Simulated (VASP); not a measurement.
Computed with optB86b-vdW, VASP's PBE PAW potentials (set 64) (plane waves; VASP). For the first row: Settings: 520 eV cut-off, 6×6×3 Γ-centred mesh, Gaussian smearing of 0.050 eV, potentials Mg Te.

| system | energy (eV/atom) |
|---|---|
| MgTe (wurtzite) | -1.5847 |
| Mg (hcp) | -0.0844 |
| Te (trig) | -1.3277 |

The references are the elements' solids at the same level; no temperature or zero-point terms are added.  Spin-orbit coupling is left out.

Problem. What is the formation energy per atom of MgTe?

Solution. The references average (2×(-0.0844) + 2×(-1.3277))/4 = -0.7061 eV, so the formation energy is -1.5847 − (-0.7061) = -0.879 eV/atom. Measured: -1.080 eV/atom at 298 K (as given by Yubo Zhang et al., npj Computational Materials (2018), doi:10.1038/s41524-018-0065-z).
